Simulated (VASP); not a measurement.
# BW2 (I4/mcm) in VASP: notebook

BW2 is run at these levels: PBEsol; tasks: single point.

Program: VASP 6.6.1. These are calculated values, not measurements. Logs are shortened: lines on timing, memory, paths and dates and some standing lists are left out, and cuts for length are marked.

### 1 The cell of the first run

It takes space group I4/mcm (No. 140, tetragonal). The conventional cell has a = 5.758 Å, b = 5.758 Å, c = 4.941 Å, α = 90.00°, β = 90.00°, γ = 90.00°. Within 3.3 Å of B (site symmetry 422) lie 8 W at 2.47 Å and 2 B at 2.47 Å. W (site symmetry m2m) has 4 B at 2.47 Å and 11 W at 2.78 to 3.16 Å within 3.3 Å.

### 2 Single point, PBEsol (equal strain along all axes, cell held: +4.0 %, then relaxed in part)

Input file INCAR:

```
SYSTEM = BW2
PREC = Accurate ; ENCUT = 520
EDIFF = 1E-6 ; ISMEAR = 0
SIGMA = 0.1 ; LREAL = .False.
LASPH = .True. ; NELM = 80
ALGO = Fast ; ISIF = 2
LWAVE = .False. ; LCHARG = .True.
GGA = PS ; LELF = .True.
LVHAR = .True. ; NBANDS = 74
```

Input file KPOINTS:

```
regular mesh
0
Gamma
  6 6 8
  0 0 0
```

Input file POSCAR:

```
BW2
1.0
    5.7576948452      0.0000000000      0.0000000000
    0.0000000000      5.7576948452      0.0000000000
    0.0000000000      0.0000000000      4.9407243084
B W
4 8
Direct
    0.0000000000      0.0000000000      0.2500000000
    0.0000000000      0.0000000000      0.7500000000
    0.5000000000      0.5000000000      0.7500000000
    0.5000000000      0.5000000000      0.2500000000
    0.1711416552      0.6711416552      0.0000000000
    0.3288583448      0.1711416552      0.0000000000
    0.3288583448      0.8288583448      0.5000000000
    0.1711416552      0.3288583448      0.5000000000
    0.6711416552      0.1711416552      0.5000000000
    0.8288583448      0.6711416552      0.5000000000
    0.8288583448      0.3288583448      0.0000000000
    0.6711416552      0.8288583448      0.0000000000
```

Potentials or basis: VASP PAW PBE potentials, release 64 (B, W_sv).

On the command line:

```
$ cat potpaw_PBE.64/B/POTCAR potpaw_PBE.64/W_sv/POTCAR > POTCAR
$ mpirun -np 1 vasp_std > vasp.out
```

OUTCAR:

```text
SYSTEM = BW2
   PREC = Accurate
   ENCUT = 520
   EDIFF = 1E-6
   ISMEAR = 0
   LREAL = .False.
   LASPH = .True.
   NELM = 80
   ISIF = 2
   GGA = PS

 ion  position               nearest neighbor table
   1  0.000  0.000  0.250-   5 2.47   6 2.47   7 2.47   8 2.47   9 2.47  10 2.47  11 2.47  12 2.47

   2  0.000  0.000  0.750-   5 2.47   6 2.47   7 2.47   8 2.47   9 2.47  10 2.47  11 2.47  12 2.47

   3  0.500  0.500  0.750-   5 2.47   6 2.47   7 2.47   8 2.47   9 2.47  10 2.47  11 2.47  12 2.47
[... 5 lines left out ...]
   6  0.329  0.171  0.000-   1 2.47   2 2.47   3 2.47   4 2.47   8 2.78   8 2.78  12 2.79   5 3.02
                            11 3.02   5 3.02  11 3.02   7 3.16   9 3.16   9 3.16   7 3.16
   7  0.329  0.829  0.500-   1 2.47   2 2.47   3 2.47   4 2.47   5 2.78   5 2.78   9 2.79  10 3.02
                             8 3.02   8 3.02  10 3.02   6 3.16  12 3.16  12 3.16   6 3.16
   8  0.171  0.329  0.500-   1 2.47   2 2.47   3 2.47   4 2.47   6 2.78   6 2.78  10 2.79   7 3.02
                             9 3.02   7 3.02   9 3.02   5 3.16  11 3.16  11 3.16   5 3.16
   9  0.671  0.171  0.500-   1 2.47   2 2.47   3 2.47   4 2.47  11 2.78  11 2.78   7 2.79   8 3.02
                            10 3.02  10 3.02   8 3.02   6 3.16  12 3.16  12 3.16   6 3.16
  10  0.829  0.671  0.500-   1 2.47   2 2.47   3 2.47   4 2.47  12 2.78  12 2.78   8 2.79   7 3.02
                             9 3.02   9 3.02   7 3.02  11 3.16  11 3.16   5 3.16   5 3.16
  11  0.829  0.329  0.000-   1 2.47   2 2.47   3 2.47   4 2.47   9 2.78   9 2.78   5 2.79  12 3.02
                             6 3.02  12 3.02   6 3.02  10 3.16  10 3.16   8 3.16   8 3.16
  12  0.671  0.829  0.000-   1 2.47   2 2.47   3 2.47   4 2.47  10 2.78  10 2.78   6 2.79  11 3.02
                             5 3.02  11 3.02   5 3.02   9 3.16   7 3.16   9 3.16   7 3.16

  LATTYP: Found a simple tetragonal cell.
 ALAT       =     5.7576948452
 C/A-ratio  =     0.8581080521

  Lattice vectors:

 A1 = (   5.7576948452,   0.0000000000,   0.0000000000)
 A2 = (   0.0000000000,   5.7576948452,   0.0000000000)
 A3 = (   0.0000000000,   0.0000000000,   4.9407243084)

Analysis of symmetry for initial positions (statically):
=====================================================================
 Subroutine PRICEL returns following result:

  LATTYP: Found a body centered tetragonal cell.
 ALAT       =     5.7576948452
 C/A-ratio  =     0.8581080521

  Lattice vectors:

 A1 = (  -2.8788474226,  -2.8788474226,  -2.4703621542)
 A2 = (   2.8788474226,   2.8788474226,  -2.4703621542)
 A3 = (   2.8788474226,  -2.8788474226,   2.4703621542)

   2 primitive cells build up your supercell.

 Routine SETGRP: Setting up the symmetry group for a
 simple tetragonal supercell.

 Subroutine GETGRP returns: Found 16 space group operations
 (whereof  8 operations were pure point group operations)
 out of a pool of 16 trial point group operations.

The static configuration has the point symmetry C_4h.
 The point group associated with its full space group is D_4h.

Analysis of symmetry for dynamics (positions and initial velocities):
=====================================================================
 Subroutine PRICEL returns following result:

  LATTYP: Found a body centered tetragonal cell.
 ALAT       =     5.7576948452
 C/A-ratio  =     0.8581080521

  Lattice vectors:

 A1 = (  -2.8788474226,  -2.8788474226,  -2.4703621542)
 A2 = (   2.8788474226,   2.8788474226,  -2.4703621542)
 A3 = (   2.8788474226,  -2.8788474226,   2.4703621542)

   2 primitive cells build up your supercell.

 Routine SETGRP: Setting up the symmetry group for a
 simple tetragonal supercell.

 Subroutine GETGRP returns: Found 16 space group operations
 (whereof  8 operations were pure point group operations)
 out of a pool of 16 trial point group operations.

The dynamic configuration has the point symmetry C_4h.
 The point group associated with its full space group is D_4h.

 Subroutine INISYM returns: Found 16 space group operations
 (whereof  8 operations are pure point group operations),
 and found     2 'primitive' translations

----------------------------------------------------------------------------------------

                                     Primitive cell

  volume of cell :      81.8951

  direct lattice vectors                    reciprocal lattice vectors
    -2.878847423 -2.878847423 -2.470362154    -0.000000000 -0.173680618 -0.202399474
[... 36 lines left out ...]
     0.000000000  0.000000000  0.025299934     0.000000000  0.000000000  0.125000000

  Length of vectors
     0.028946770  0.028946770  0.025299934

  Shift w.r.t. Gamma in fractional coordinates (k-lattice)
     0.000000000  0.000000000  0.000000000

 Subroutine IBZKPT returns following result:
 ===========================================

 Found     50 irreducible k-points:

 Following reciprocal coordinates:
            Coordinates               Weight
  0.000000  0.000000  0.000000      1.000000
  0.166667  0.000000  0.000000      4.000000
  0.333333  0.000000  0.000000      4.000000
  0.500000  0.000000  0.000000      2.000000
  0.166667  0.166667  0.000000      4.000000
  0.333333  0.166667  0.000000      8.000000
[... 16 lines left out ...]
  0.333333  0.000000  0.250000      8.000000
  0.500000  0.000000  0.250000      4.000000
 [... further k-points ...]
   k-points           NKPTS =     50   k-points in BZ     NKDIM =     50   number of bands    NBANDS=     74
   number of dos      NEDOS =    301   number of ions     NIONS =     12
   total plane-waves  NPLWV =  92160
   dimension x,y,z NGX =    48 NGY =   48 NGZ =   40
   dimension x,y,z NGXF=    96 NGYF=   96 NGZF=   80
   ions per type =               4   8
   NGX,Y,Z   is equivalent  to a cutoff of  13.86, 13.86, 13.46 a.u.
   NGXF,Y,Z  is equivalent  to a cutoff of  27.72, 27.72, 26.92 a.u.
 SYSTEM =  BW2
   PREC   = accura    normal or accurate (medium, high low for compatibility)
   ISTART =      0    job   : 0-new  1-cont  2-samecut
   ICHARG =      2    charge: 1-file 2-atom 10-const
   ISPIN  =      1    spin polarized calculation?
   LNONCOLLINEAR =      F non collinear calculations
   LSORBIT =      F    spin-orbit coupling
   LASPH  =      T    aspherical Exc in radial PAW
   ENCUT  =  520.0 eV  38.22 Ry    6.18 a.u.  10.71 10.71  9.19*2*pi/ulx,y,z
   NELM   =     80;   NELMIN=  2; NELMDL= -5     # of ELM steps
   EDIFF  = 0.1E-05   stopping-criterion for ELM
   LREAL  =      F    real-space projection
   EDIFFG = 0.1E-04   stopping-criterion for IOM
   NSW    =      0    number of steps for IOM
   IBRION =     -1    ionic relax: 0-MD 1-quasi-New 2-CG
   NFREE  =      0    steps in history (QN), initial steepest desc. (CG)
   ISIF   =      2    stress and relaxation
   ISYM   =      2    0-nonsym 1-usesym 2-fastsym
   POTIM  = 0.5000    time-step for ionic-motion
   TEBEG  =    0.0;   TEEND  =   0.0 temperature during run
   PSTRESS=    0.0 pullay stress
   NELECT =     124.0000    total number of electrons
   NUPDOWN=      -1.0000    fix difference up-down
   EMIN   =  10.00;   EMAX   =-10.00  energy-range for DOS
   EFERMI =   0.00;   METHOD = LEGACY
   ISMEAR =     0;   SIGMA  =   0.10  broadening in eV -4-tet -1-fermi 0-gaus
   EFERMI_NEDOS =   21; number of points for ismear=-14 and -15
   IALGO  =     68    algorithm
   IMIX   =      4    mixing-type and parameters
     AMIX     =   0.40;   BMIX     =  1.00
     AMIX_MAG =   1.60;   BMIX_MAG =  1.00
  volume/ion in A,a.u.               =      13.65        92.11
  Fermi-wavevector in a.u.,A,eV,Ry     =   1.492059  2.819583 30.289848  2.226241
  Thomas-Fermi vector in A             =   2.604635
   LORBIT       =      0    0 simple, 1 ext, 2 COOP (PROOUT), +10 PAW based schemes
   GGA     = PS    functional components
   LHFCALC =     F    Hartree Fock is set to
   AEXX    =    0.0000 exact exchange contribution
   IVDW    =     0    specifies the selected vdW correction
   LEPSILON=     F    determine dielectric tensor
   LRPA    =     F    only Hartree local field effects (RPA)
 non-spin polarized calculation
 RMM-DIIS sequential band-by-band and
 Gauss-broadening in eV      SIGMA  =   0.10
  energy-cutoff  :      520.00
  volume of cell :      163.79
 maximum number of plane-waves:      4434
 NGX is ok and might be reduce to    48
   NGX = 21   NGY = 21   NGZ = 19

 number of electron     124.0000022 magnetization

 Free energy of the ion-electron system (eV)
  ---------------------------------------------------
  ext. energy  EPLUGINS =         0.00000000
  ---------------------------------------------------
  free energy    TOTEN  =      -140.24848173 eV

  energy without entropy =     -140.20884099  energy(sigma->0) =     -140.22866136

 E-fermi :   9.9084     XC(G=0): -13.1930

 val. band max:        9.9060076949   @ k =   0.3333   0.1667   0.0000
 cond. band min:       9.9265180746   @ k =   0.1667   0.0000   0.0000
 fundamental gap:      0.0205103797
 Fermi energy:         9.9083545833

 k-point     1 :       0.0000    0.0000    0.0000
  band No.  band energies     occupation
      1     -64.4148      2.00000
      2     -64.3665      2.00000
      3     -64.3665      2.00000
      4     -64.3640      2.00000
      5     -64.3496      2.00000
      6     -64.3337      2.00000
[... 1837 lines left out ...]
     73      12.3713      0.00000
     74      12.4086      0.00000

 [... further k-points ...]

------------------------ aborting loop because EDIFF is reached ----------------------------------------

  FORCE on cell =-STRESS in cart. coord.  units (eV):
  Direction    XX          YY          ZZ          XY          YZ          ZX
  --------------------------------------------------------------------------------------
  -------------------------------------------------------------------------------------
  Total      -32.4108779    -32.4108779    -32.1045441      0.0000000      0.0000000     -0.0000000
  in kB     -317.0395689   -317.0395689   -314.0430461      0.0000000      0.0000000     -0.0000000
  external PRESSURE =    -316.0407280 kB  Pullay stress =       0.0000000 kB

 VOLUME and BASIS-vectors are now :
 -----------------------------------------------------------------------------
  energy-cutoff  :      520.00
  volume of cell :      163.79
      direct lattice vectors                 reciprocal lattice vectors
     5.757694845  0.000000000  0.000000000     0.173680618  0.000000000  0.000000000
     0.000000000  5.757694845  0.000000000     0.000000000  0.173680618  0.000000000
     0.000000000  0.000000000  4.940724308     0.000000000  0.000000000  0.202399474

 POSITION                                       TOTAL-FORCE (eV/Angst)
 -----------------------------------------------------------------------------------
      0.00000      0.00000      1.23518        -0.000000     -0.000000      0.000000
      0.00000      0.00000      3.70554        -0.000000     -0.000000      0.000000
      2.87885      2.87885      3.70554        -0.000000     -0.000000      0.000000
      2.87885      2.87885      1.23518        -0.000000     -0.000000      0.000000
      0.98538      3.86423      0.00000        -0.000388     -0.000388     -0.000000
      1.89347      0.98538      0.00000         0.000388     -0.000388     -0.000000
      1.89347      4.77231      2.47036         0.000388      0.000388      0.000000
      0.98538      1.89347      2.47036        -0.000388      0.000388      0.000000
      3.86423      0.98538      2.47036        -0.000388     -0.000388     -0.000000
      4.77231      3.86423      2.47036         0.000388     -0.000388     -0.000000
      4.77231      1.89347      0.00000         0.000388      0.000388      0.000000
      3.86423      4.77231      0.00000        -0.000388      0.000388     -0.000000
 -----------------------------------------------------------------------------------
    total drift:                                0.000000     -0.000000     -0.000000

  FREE ENERGIE OF THE ION-ELECTRON SYSTEM (eV)
  ---------------------------------------------------
  free  energy   TOTEN  =      -140.2484817330 eV

  energy  without entropy=     -140.2088409875  energy(sigma->0) =     -140.22866136
```

It took 12 min on 1 thread of Intel Xeon Platinum 8259CL at 2.50GHz (Skylake/Cascade Lake), shared host; peak memory 0.56 GiB.

Results:

```yaml
Free_energy: -140.2485 eV
Pressure: -31.6 GPa
Band_gap_on_the_k_mesh: zero (bands 62 and 63 overlap by 0.76 eV)
```

Stress tensor (GPa, compression positive):
```
-31.70   0.00   0.00
  0.00 -31.70   0.00
  0.00   0.00 -31.40
```

Caveat: the cell differs from its parent crystal (equal strain along all axes, cell held: +4.0 %, then relaxed in part); the cell stands under tension; the PAW data sets were made with another functional, which shifts forces and pressure a little; spin-orbit coupling is left out, which moves the levels of the heavy elements.

### 3 Single point, PBEsol (uniaxial strain along c: -4.0 %)

INCAR, as its differences from that of step 2:

```diff
@@ -4,3 +4,3 @@
 SIGMA = 0.1 ; LREAL = .False.
-LASPH = .True. ; NELM = 80
+LASPH = .True. ; NELM = 60
 ALGO = Fast ; ISIF = 2
```

Input file KPOINTS:

```
Automatic mesh
0
Gamma
  6 6 8
  0 0 0
```

Input file POSCAR:

```
BW2
1.0
    5.5916074934      0.0000000000      0.0000000000
    0.0000000000      5.5916074934      0.0000000000
    0.0000000000      0.0000000000      4.5606685922
B W
4 8
Direct
    0.0000000000      0.0000000000      0.2500000000
    0.0000000000      0.0000000000      0.7500000000
    0.5000000000      0.5000000000      0.7500000000
    0.5000000000      0.5000000000      0.2500000000
    0.1695265012      0.6695265012      0.0000000000
    0.3304734988      0.1695265012      0.0000000000
    0.3304734988      0.8304734988      0.5000000000
    0.1695265012      0.3304734988      0.5000000000
    0.6695265012      0.1695265012      0.5000000000
    0.8304734988      0.6695265012      0.5000000000
    0.8304734988      0.3304734988      0.0000000000
    0.6695265012      0.8304734988      0.0000000000
```

Potentials or basis: VASP PAW PBE potentials, release 64 (B, W_sv).

On the command line:

```
$ cat potpaw_PBE.64/B/POTCAR potpaw_PBE.64/W_sv/POTCAR > POTCAR
$ mpirun -np 1 vasp_std > vasp.out
```

OUTCAR:

```text
SYSTEM = BW2
   PREC = Accurate
   ENCUT = 520
   EDIFF = 1E-6
   ISMEAR = 0
   LREAL = .False.
   LASPH = .True.
   NELM = 60
   ISIF = 2
   GGA = PS

 ion  position               nearest neighbor table
   1  0.000  0.000  0.250-   5 2.37   6 2.37   7 2.37   8 2.37   9 2.37  10 2.37  11 2.37  12 2.37

   2  0.000  0.000  0.750-   5 2.37   6 2.37   7 2.37   8 2.37   9 2.37  10 2.37  11 2.37  12 2.37

   3  0.500  0.500  0.750-   5 2.37   6 2.37   7 2.37   8 2.37   9 2.37  10 2.37  11 2.37  12 2.37
[... 5 lines left out ...]
   6  0.330  0.170  0.000-   1 2.37   2 2.37   3 2.37   4 2.37   8 2.61   8 2.61  12 2.68   5 2.94
                            11 2.94   5 2.94  11 2.94   7 2.97   9 2.97   9 2.97   7 2.97
   7  0.330  0.830  0.500-   1 2.37   2 2.37   3 2.37   4 2.37   5 2.61   5 2.61   9 2.68  10 2.94
                             8 2.94   8 2.94  10 2.94   6 2.97  12 2.97  12 2.97   6 2.97
   8  0.170  0.330  0.500-   1 2.37   2 2.37   3 2.37   4 2.37   6 2.61   6 2.61  10 2.68   7 2.94
                             9 2.94   7 2.94   9 2.94   5 2.97  11 2.97  11 2.97   5 2.97
   9  0.670  0.170  0.500-   1 2.37   2 2.37   3 2.37   4 2.37  11 2.61  11 2.61   7 2.68   8 2.94
                            10 2.94  10 2.94   8 2.94   6 2.97  12 2.97  12 2.97   6 2.97
  10  0.830  0.670  0.500-   1 2.37   2 2.37   3 2.37   4 2.37  12 2.61  12 2.61   8 2.68   7 2.94
[... 2082 lines left out ...]

  FORCE on cell =-STRESS in cart. coord.  units (eV):
  Direction    XX          YY          ZZ          XY          YZ          ZX
  --------------------------------------------------------------------------------------
  -------------------------------------------------------------------------------------
  Total        3.2886776      3.2886776     18.0197854      0.0000000      0.0000000      0.0000000
  in kB       36.9513251     36.9513251    202.4689010      0.0000000      0.0000000      0.0000000
  external PRESSURE =      92.1238504 kB  Pullay stress =       0.0000000 kB

 VOLUME and BASIS-vectors are now :
 -----------------------------------------------------------------------------
  energy-cutoff  :      520.00
  volume of cell :      142.59
      direct lattice vectors                 reciprocal lattice vectors
     5.591607493  0.000000000  0.000000000     0.178839448  0.000000000  0.000000000
     0.000000000  5.591607493  0.000000000     0.000000000  0.178839448  0.000000000
     0.000000000  0.000000000  4.560668592     0.000000000  0.000000000  0.219266097

 POSITION                                       TOTAL-FORCE (eV/Angst)
 -----------------------------------------------------------------------------------
      0.00000      0.00000      1.14017         0.000000     -0.000000      0.000000
      0.00000      0.00000      3.42050         0.000000     -0.000000      0.000000
      2.79580      2.79580      3.42050         0.000000     -0.000000      0.000000
      2.79580      2.79580      1.14017         0.000000     -0.000000      0.000000
      0.94793      3.74373      0.00000        -0.109346     -0.109346      0.000000
      1.84788      0.94793      0.00000         0.109346     -0.109346      0.000000
      1.84788      4.64368      2.28033         0.109346      0.109346     -0.000000
      0.94793      1.84788      2.28033        -0.109346      0.109346     -0.000000
      3.74373      0.94793      2.28033        -0.109346     -0.109346     -0.000000
      4.64368      3.74373      2.28033         0.109346     -0.109346     -0.000000
      4.64368      1.84788      0.00000         0.109346      0.109346     -0.000000
      3.74373      4.64368      0.00000        -0.109346      0.109346     -0.000000
 -----------------------------------------------------------------------------------
    total drift:                                0.000000     -0.000000      0.000000

  FREE ENERGIE OF THE ION-ELECTRON SYSTEM (eV)
  ---------------------------------------------------
  free  energy   TOTEN  =      -141.8430580519 eV

  energy  without entropy=     -141.8103435537  energy(sigma->0) =     -141.82670080
```

Wall time 4.2 min (1 thread of Intel Xeon 6975P-C (Granite Rapids), shared host); peak memory 0.48 GiB.

What came out:

```yaml
Free_energy: -141.8431 eV
Pressure: 9.2 GPa
Largest_force: 0.155 eV/Å
Band_gap_on_the_k_mesh: zero (bands 62 and 63 overlap by 1.13 eV)
```

Forces on the atoms (eV/Å):
```
B    0.000  0.000  0.000
B    0.000  0.000  0.000
B    0.000  0.000  0.000
B    0.000  0.000  0.000
W   -0.109 -0.109  0.000
W    0.109 -0.109  0.000
W    0.109  0.109  0.000
W   -0.109  0.109  0.000
W   -0.109 -0.109  0.000
W    0.109 -0.109  0.000
W    0.109  0.109  0.000
W   -0.109  0.109  0.000
```

Caveat: the cell differs from its parent crystal (uniaxial strain along c: -4.0 %); the cell stands under pressure; the PAW data sets were made with another functional, which shifts forces and pressure a little; spin-orbit coupling is left out, which moves the levels of the heavy elements.

(Part 1 of 2 ends here.)
